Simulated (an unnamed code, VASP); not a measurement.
# Na2Te in two plane-wave programs

Aim: how closely do two programs agree when they are given the same cell, functional and k mesh? The cell is taken from a series of runs on this material, whose earlier steps may have relaxed, scaled, displaced or heated it; both programs get it as it stands.

Calculated with the unnamed code; plane waves, with VASP 6.6.1 beside it; LDA.

## 1. The structure

It takes space group Fm-3m (No. 225, cubic). Conventional cell: a = 7.314 Å, b = 7.314 Å, c = 7.314 Å, α = 90.00°, β = 90.00°, γ = 90.00°. Na has 4 Te at 3.17 Å nearest. Nearest to Te lie 8 Na at 3.17 Å. Farther neighbours and most contacts between anions are not listed.

Structure file:

```cif
data_structure
_symmetry_space_group_name_H-M 'P 1'
_symmetry_Int_Tables_number 1
_cell_length_a 5.1718
_cell_length_b 5.1718
_cell_length_c 5.1718
_cell_angle_alpha 60.000
_cell_angle_beta 60.000
_cell_angle_gamma 60.000
_cell_volume 97.81
loop_
_atom_site_label
_atom_site_type_symbol
_atom_site_fract_x
_atom_site_fract_y
_atom_site_fract_z
_atom_site_occupancy
Na1 Na 0.25000 0.25000 0.25000 1
Na2 Na 0.75000 0.75000 0.75000 1
Te3 Te 0.00000 0.00000 0.00000 1
```

## 2. VASP: relaxation of cell and atoms, LDA

The relaxed volume is the usual yardstick between codes: in a stiff, nearly cubic crystal its relative difference is about their pressure difference at one cell divided by the bulk modulus.

Lines of VASP's logs that name or quote its potential files are left out.

The input, INCAR:

```
SYSTEM = Na2Te
  ALGO = Normal
  EDIFF = 1E-7
  EDIFFG = -0.005
  ENCUT = 600
  GGA = CA
  IBRION = 2
  ISIF = 3
  ISMEAR = 0
  LASPH = .True.
  LCHARG = .False.
  LREAL = .False.
  LWAVE = .False.
  NELM = 80
  NSW = 80
  PREC = Accurate
  SIGMA = 0.02
```

The input, POSCAR:

```
Na2Te
1.0
    0.0000000000      3.6570000000      3.6570000000
    3.6570000000      0.0000000000      3.6570000000
    3.6570000000      3.6570000000      0.0000000000
Na Te
2 1
Direct
    0.2500000000      0.2500000000      0.2500000000
    0.7500000000      0.7500000000      0.7500000000
    0.0000000000      0.0000000000      0.0000000000
```

The input, KPOINTS:

```
k-points
0
Gamma
  6 6 6
  0 0 0
```

PAW data sets: Na_pv and Te (LDA family, release 64).

Started as:

```
$ mpirun -np 1 vasp_std > vasp.out
```

Numbers of over 12 decimals in the logs are rounded to 6 here.

The program printed:

```text
[banner, memory and clock lines left out]
POSCAR found type information on POSCAR NaTe
 POSCAR found :  2 types and       3 ions
 LDA part: xc-table for (Slater(with rela. corr.)+CA(PZ))
 , standard interpolation
 POSCAR, INCAR and KPOINTS ok, starting setup
 FFT: planning ... GRIDC
 FFT: planning ... GRID_SOFT
 FFT: planning ... GRID
 WAVECAR not read
 entering main loop
N       E                     dE             d eps       ncg     rms          rms(c)
DAV:   1     0.135328605036E+03    0.13533E+03   -0.10495E+04   448   0.145E+03
DAV:   2    -0.860915442149E+00   -0.13619E+03   -0.13388E+03   466   0.337E+02
DAV:   3    -0.965611725739E+01   -0.87952E+01   -0.87755E+01   574   0.916E+01
DAV:   4    -0.982045004813E+01   -0.16433E+00   -0.16427E+00   502   0.129E+01
DAV:   5    -0.982526441882E+01   -0.48144E-02   -0.48143E-02   580   0.231E+00    0.255E+00
DAV:   6    -0.950980189800E+01    0.31546E+00   -0.50353E-01   454   0.357E+00    0.151E+00
DAV:   7    -0.945316889099E+01    0.56633E-01   -0.22875E-01   514   0.205E+00    0.845E-01
DAV:   8    -0.945293139990E+01    0.23749E-03   -0.10765E-02   472   0.995E-01    0.160E-01
DAV:   9    -0.945266330610E+01    0.26809E-03   -0.90243E-04   538   0.292E-01    0.690E-02
DAV:  10    -0.945277640059E+01   -0.11309E-03   -0.21217E-04   484   0.139E-01    0.320E-02
DAV:  11    -0.945277396492E+01    0.24357E-05   -0.15942E-05   562   0.526E-02    0.130E-02
DAV:  12    -0.945277482233E+01   -0.85741E-06   -0.24408E-06   478   0.204E-02    0.401E-03
DAV:  13    -0.945277471443E+01    0.10790E-06   -0.38489E-07   556   0.310E-03    0.129E-03
DAV:  14    -0.945277471609E+01   -0.16641E-08   -0.62745E-08   326   0.127E-03
   1 F= -.94527747E+01 E0= -.94527747E+01  d E =-.945277E+01
       N       E                     dE             d eps       ncg     rms          rms(c)
DAV:   1    -0.970534672052E+01   -0.25257E+00   -0.55134E+00   550   0.383E+01    0.283E+00
DAV:   2    -0.954113293162E+01    0.16421E+00   -0.21781E-01   526   0.641E+00    0.144E+00
DAV:   3    -0.948927999252E+01    0.51853E-01   -0.10255E-01   520   0.393E+00    0.392E-01
DAV:   4    -0.948676027093E+01    0.25197E-02   -0.28613E-03   448   0.742E-01    0.301E-01
DAV:   5    -0.948559972167E+01    0.11605E-02   -0.40324E-04   574   0.260E-01    0.491E-02
DAV:   6    -0.948555087136E+01    0.48850E-04   -0.69571E-05   520   0.110E-01    0.155E-02
DAV:   7    -0.948554866353E+01    0.22078E-05   -0.27993E-06   498   0.265E-02    0.118E-02
DAV:   8    -0.948554867896E+01   -0.15422E-07   -0.96670E-08   384   0.322E-03
   2 F= -.94855487E+01 E0= -.94855487E+01  d E =-.327740E-01
       N       E                     dE             d eps       ncg     rms          rms(c)
DAV:   1    -0.961374099161E+01   -0.12819E+00   -0.30560E+00   556   0.290E+01    0.210E+00
DAV:   2    -0.952414611174E+01    0.89595E-01   -0.11646E-01   526   0.479E+00    0.107E+00
DAV:   3    -0.949535537186E+01    0.28791E-01   -0.56244E-02   520   0.297E+00    0.286E-01
DAV:   4    -0.949400811975E+01    0.13473E-02   -0.15573E-03   448   0.558E-01    0.221E-01
DAV:   5    -0.949337651278E+01    0.63161E-03   -0.22666E-04   552   0.197E-01    0.341E-02
DAV:   6    -0.949335054097E+01    0.25972E-04   -0.37478E-05   520   0.824E-02    0.117E-02
DAV:   7    -0.949334928570E+01    0.12553E-05   -0.15019E-06   476   0.199E-02    0.102E-02
DAV:   8    -0.949334928958E+01   -0.38783E-08   -0.85354E-08   356   0.269E-03
   3 F= -.94933493E+01 E0= -.94933493E+01  d E =-.405746E-01
[... lines that VASP prints between these steps are left out, but for these:]
 reached required accuracy - stopping structural energy minimisation
```

Parts of OUTCAR (step 2):

```text
 ion  position               nearest neighbor table
   1  0.250  0.250  0.250-   3 3.17   3 3.17   3 3.17   3 3.17
   2  0.750  0.750  0.750-   3 3.17   3 3.17   3 3.17   3 3.17
   3  0.000  0.000  0.000-   2 3.17   2 3.17   2 3.17   1 3.17   2 3.17   1 3.17   1 3.17   1 3.17

----------------------------------------------------------------------------------------

  volume of cell :      97.8149

  direct lattice vectors                    reciprocal lattice vectors
     0.000000000  3.657000000  3.657000000    -0.136724091  0.136724091  0.136724091
     3.657000000  0.000000000  3.657000000     0.136724091 -0.136724091  0.136724091
     3.657000000  3.657000000  0.000000000     0.136724091  0.136724091 -0.136724091

 Following reciprocal coordinates:
            Coordinates               Weight
  0.000000  0.000000  0.000000      1.000000
  0.166667  0.000000  0.000000      8.000000
  0.333333  0.000000  0.000000      8.000000
  0.500000  0.000000  0.000000      4.000000
  0.166667  0.166667  0.000000      6.000000
  0.333333  0.166667  0.000000     24.000000
  0.500000  0.166667  0.000000     24.000000
 -0.333333  0.166667  0.000000     24.000000
 -0.166667  0.166667  0.000000     12.000000
  0.333333  0.333333  0.000000      6.000000
  0.500000  0.333333  0.000000     24.000000
 -0.333333  0.333333  0.000000     12.000000
  0.500000  0.500000  0.000000      3.000000
  0.500000  0.333333  0.166667     24.000000
 -0.333333  0.333333  0.166667     24.000000
 -0.333333  0.500000  0.166667     12.000000
   k-points           NKPTS =     16   k-points in BZ     NKDIM =     16   number of bands    NBANDS=     14
   number of dos      NEDOS =    301   number of ions     NIONS =      3
   total plane-waves  NPLWV =  74088
   dimension x,y,z NGX =    42 NGY =   42 NGZ =   42
   dimension x,y,z NGXF=    84 NGYF=   84 NGZF=   84
   ions per type =               2   1
[...]
2     -21.9309      2.00000
      3     -21.9309      2.00000
      4     -21.9197      2.00000
      5     -21.9181      2.00000
      6     -21.9181      2.00000
      7      -8.2271      2.00000
      8      -0.7330      2.00000
      9       0.7579      2.00000
     10       0.7579      2.00000
     11       4.3848      0.00000
     12       6.5811      0.00000
     13       6.5811      0.00000
     14       6.8081      0.00000

 k-point     4 :       0.5000    0.0000    0.0000
  band No.  band energies     occupation
      1     -21.9281      2.00000
      2     -21.9255      2.00000
      3     -21.9252      2.00000
      4     -21.9252      2.00000
      5     -21.9240      2.00000
      6     -21.9240      2.00000
      7      -8.1527      2.00000
      8      -1.0872      2.00000
      9       0.7087      2.00000
     10       0.7087      2.00000
     11       4.4160      0.00000
     12       6.3738      0.00000
     13       6.3738      0.00000
     14       7.0130      0.00000

 k-point     5 :       0.1667    0.1667    0.0000
  band No.  band energies     occupation
      1     -21.9383      2.00000
      2     -21.9383      2.00000
      3     -21.9290      2.00000
      4     -21.9208      2.00000
      5     -21.9105      2.00000
      6     -21.9105      2.00000
      7      -8.3453      2.00000
      8       0.1699      2.00000
      9       0.7304      2.00000
     10       0.7304      2.00000
     11       4.0514      0.00000
     12       6.0909      0.00000
     13       6.9763      0.00000
     14       7.1780      0.00000

 k-point     6 :       0.3333    0.1667    0.0000
  band No.  band energies     occupation
      1     -21.9381      2.00000
      2     -21.9376      2.00000
      3     -21.9294      2.00000
      4     -21.9216      2.00000
      5     -21.9119      2.00000
      6     -21.9116      2.00000
      7      -8.2294      2.00000
      8      -0.4930      2.00000
      9       0.5466      2.00000
     10       0.5951      2.00000
     11       4.6883      0.00000
     12       6.0161      0.00000
     13       6.3142      0.00000
     14       7.2771      0.00000

------------------------ aborting loop because EDIFF is reached ----------------------------------------

  FORCE on cell =-STRESS in cart. coord.  units (eV):
  Direction    XX          YY          ZZ          XY          YZ          ZX
  --------------------------------------------------------------------------------------
  augment    65.80553    65.80553    65.80553    -0.00002    -0.00002    -0.00002
  -------------------------------------------------------------------------------------
  Total       -0.0126519     -0.0126519     -0.0126519      0.0000000      0.0000000     -0.0000000
  in kB       -0.2247907     -0.2247907     -0.2247907      0.0000000      0.0000000     -0.0000000
  external PRESSURE =      -0.2247907 kB  Pullay stress =       0.0000000 kB

 VOLUME and BASIS-vectors are now :
 -----------------------------------------------------------------------------
  energy-cutoff  :      600.00
  volume of cell :       90.18
      direct lattice vectors                 reciprocal lattice vectors
     0.000000000  3.559205980  3.559205980    -0.140480771  0.140480771  0.140480771
     3.559205980  0.000000000  3.559205980     0.140480771 -0.140480771  0.140480771
     3.559205980  3.559205980 -0.000000000     0.140480771  0.140480771 -0.140480771

 POSITION                                       TOTAL-FORCE (eV/Angst)
 -----------------------------------------------------------------------------------
      1.77960      1.77960      1.77960        -0.000000     -0.000000     -0.000000
      5.33881      5.33881      5.33881         0.000000      0.000000     -0.000000
      0.00000      0.00000      0.00000        -0.000000      0.000000      0.000000
 -----------------------------------------------------------------------------------
    total drift:                               -0.000000     -0.000000      0.000000

  FREE ENERGIE OF THE ION-ELECTRON SYSTEM (eV)
  ---------------------------------------------------
  free  energy   TOTEN  =        -9.4933492896 eV

  energy  without entropy=       -9.4933492896  energy(sigma->0) =       -9.49334929

 reached required accuracy - stopping structural energy minimisation

[... 10 further parts left out ...]
```

CONTCAR:

```
Na2Te
   1.00000000000000
     0.0000000000000000    3.5592059798381324    3.5592059798381324
     3.5592059798381324    0.0000000000000000    3.5592059798381324
     3.5592059798381324    3.5592059798381324   -0.0000000000000000
  Na              Te
     2     1
Direct
     0.2500000000000000    0.2500000000000000    0.2500000000000000
     0.7500000000000000    0.7500000000000000    0.7500000000000000
     0.0000000000000000    0.0000000000000000    0.0000000000000000
```

(Continued in part 2 of 2.)

[Lines on the potential files, build, host, timing and source positions are cut from VASP's logs without a mark.]

[Logs are printed without paths, hosts, clocks, repeated set-up lines and the standing remarks that a program may print on its own settings, such as how far it seeks lower states.]

[Hosts, paths, dates, database ids (printed as entryN), source tags and the programs' standing remarks are cut or masked in the printed files.]

[VASP runs that did not converge can be left out without a line of their own.]
